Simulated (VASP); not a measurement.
Write the native input for VASP 6.6.1 that does the following.

```yaml
Task: single point
Functional: r2SCAN
Potentials_or_basis: VASP PAW PBE potentials, release 64 (Sc_sv, In_d, B)
Cutoff: 520 eV
k_mesh: 5 × 5 × 5
Occupations: fermi-dirac, width 0.1 eV
Spin: no spin polarisation
Dipole_correction: no
Further_INCAR_settings: ALGO = Normal; EDIFF = 1e-07; NBANDS = 32
```

The system is Sc3InB.

```xyz
5
Lattice="4.5600 0.0000 0.0000 0.0000 4.5600 0.0000 0.0000 0.0000 4.5600" Properties=species:S:1:pos:R:3 pbc="T T T"
Sc    0.0000    2.2800    2.2800
Sc    2.2800    0.0000    2.2800
Sc    2.2800    2.2800    0.0000
In    0.0000    0.0000    0.0000
B     2.2800    2.2800    2.2800
```

The input as run:

POSCAR

```
Sc3InB
1.0
    4.5600000000      0.0000000000      0.0000000000
    0.0000000000      4.5600000000      0.0000000000
    0.0000000000      0.0000000000      4.5600000000
Sc In B
3 1 1
Direct
    0.0000000000      0.5000000000      0.5000000000
    0.5000000000      0.0000000000      0.5000000000
    0.5000000000      0.5000000000      0.0000000000
    0.0000000000      0.0000000000      0.0000000000
    0.5000000000      0.5000000000      0.5000000000
```

INCAR.step1

```
SYSTEM = Sc3InB
ALGO     = Normal         ! electronic algorithm
EDIFF    = 1E-4           ! SCF threshold, eV
ENCUT    = 520            ! plane-wave cutoff, eV
GGA      = PE             ! functional
ISMEAR   = -1             ! smearing method
LASPH    = .TRUE.         ! aspherical terms in the spheres
LCHARG   = .FALSE.        ! write CHGCAR
LREAL    = .FALSE.        ! projectors in reciprocal space
LWAVE    = .TRUE.         ! write WAVECAR
NBANDS   = 32             ! bands
NELM     = 100            ! most SCF steps
PREC     = Accurate       ! precision mode
SIGMA    = 0.1            ! smearing width, eV
```

INCAR.step2

```
SYSTEM = Sc3InB
ALGO     = Normal         ! electronic algorithm
EDIFF    = 1E-7           ! SCF threshold, eV
ENCUT    = 520            ! plane-wave cutoff, eV
ISIF     = 2              ! what is computed and relaxed
ISMEAR   = -1             ! smearing method
ISTART   = 1            
LASPH    = .TRUE.         ! aspherical terms in the spheres
LCHARG   = .TRUE.         ! write CHGCAR
LELF     = .TRUE.         ! ELF
LMIXTAU  = .TRUE.       
LREAL    = .FALSE.        ! projectors in reciprocal space
LVHAR    = .TRUE.       
LWAVE    = .FALSE.        ! write WAVECAR
METAGGA  = R2SCAN         ! meta-GGA
NBANDS   = 32             ! bands
NELM     = 100            ! most SCF steps
PREC     = Accurate       ! precision mode
SIGMA    = 0.1            ! smearing width, eV
```

KPOINTS

```
k-points
0
G
  5 5 5
  0 0 0
```

Potentials or basis: VASP PAW PBE potentials, release 64 (Sc_sv, In_d, B).

Command:

```console
$ cat potpaw_PBE.64/Sc_sv/POTCAR potpaw_PBE.64/In_d/POTCAR potpaw_PBE.64/B/POTCAR > POTCAR
$ cp INCAR.step1 INCAR
$ mpirun -np 1 vasp_std > vasp.out
$ cp INCAR.step2 INCAR
$ mpirun -np 1 vasp_std > vasp.out
```

Results of the run:

The pressure is 8.0 GPa.

Caveat: the PAW data sets were made with another functional, which shifts forces and pressure a little.

Run time: 3.1 min on 1 thread of AMD EPYC 7R43 64-Core Processor (Zen 3) (shared host), peak memory 0.19 GiB.
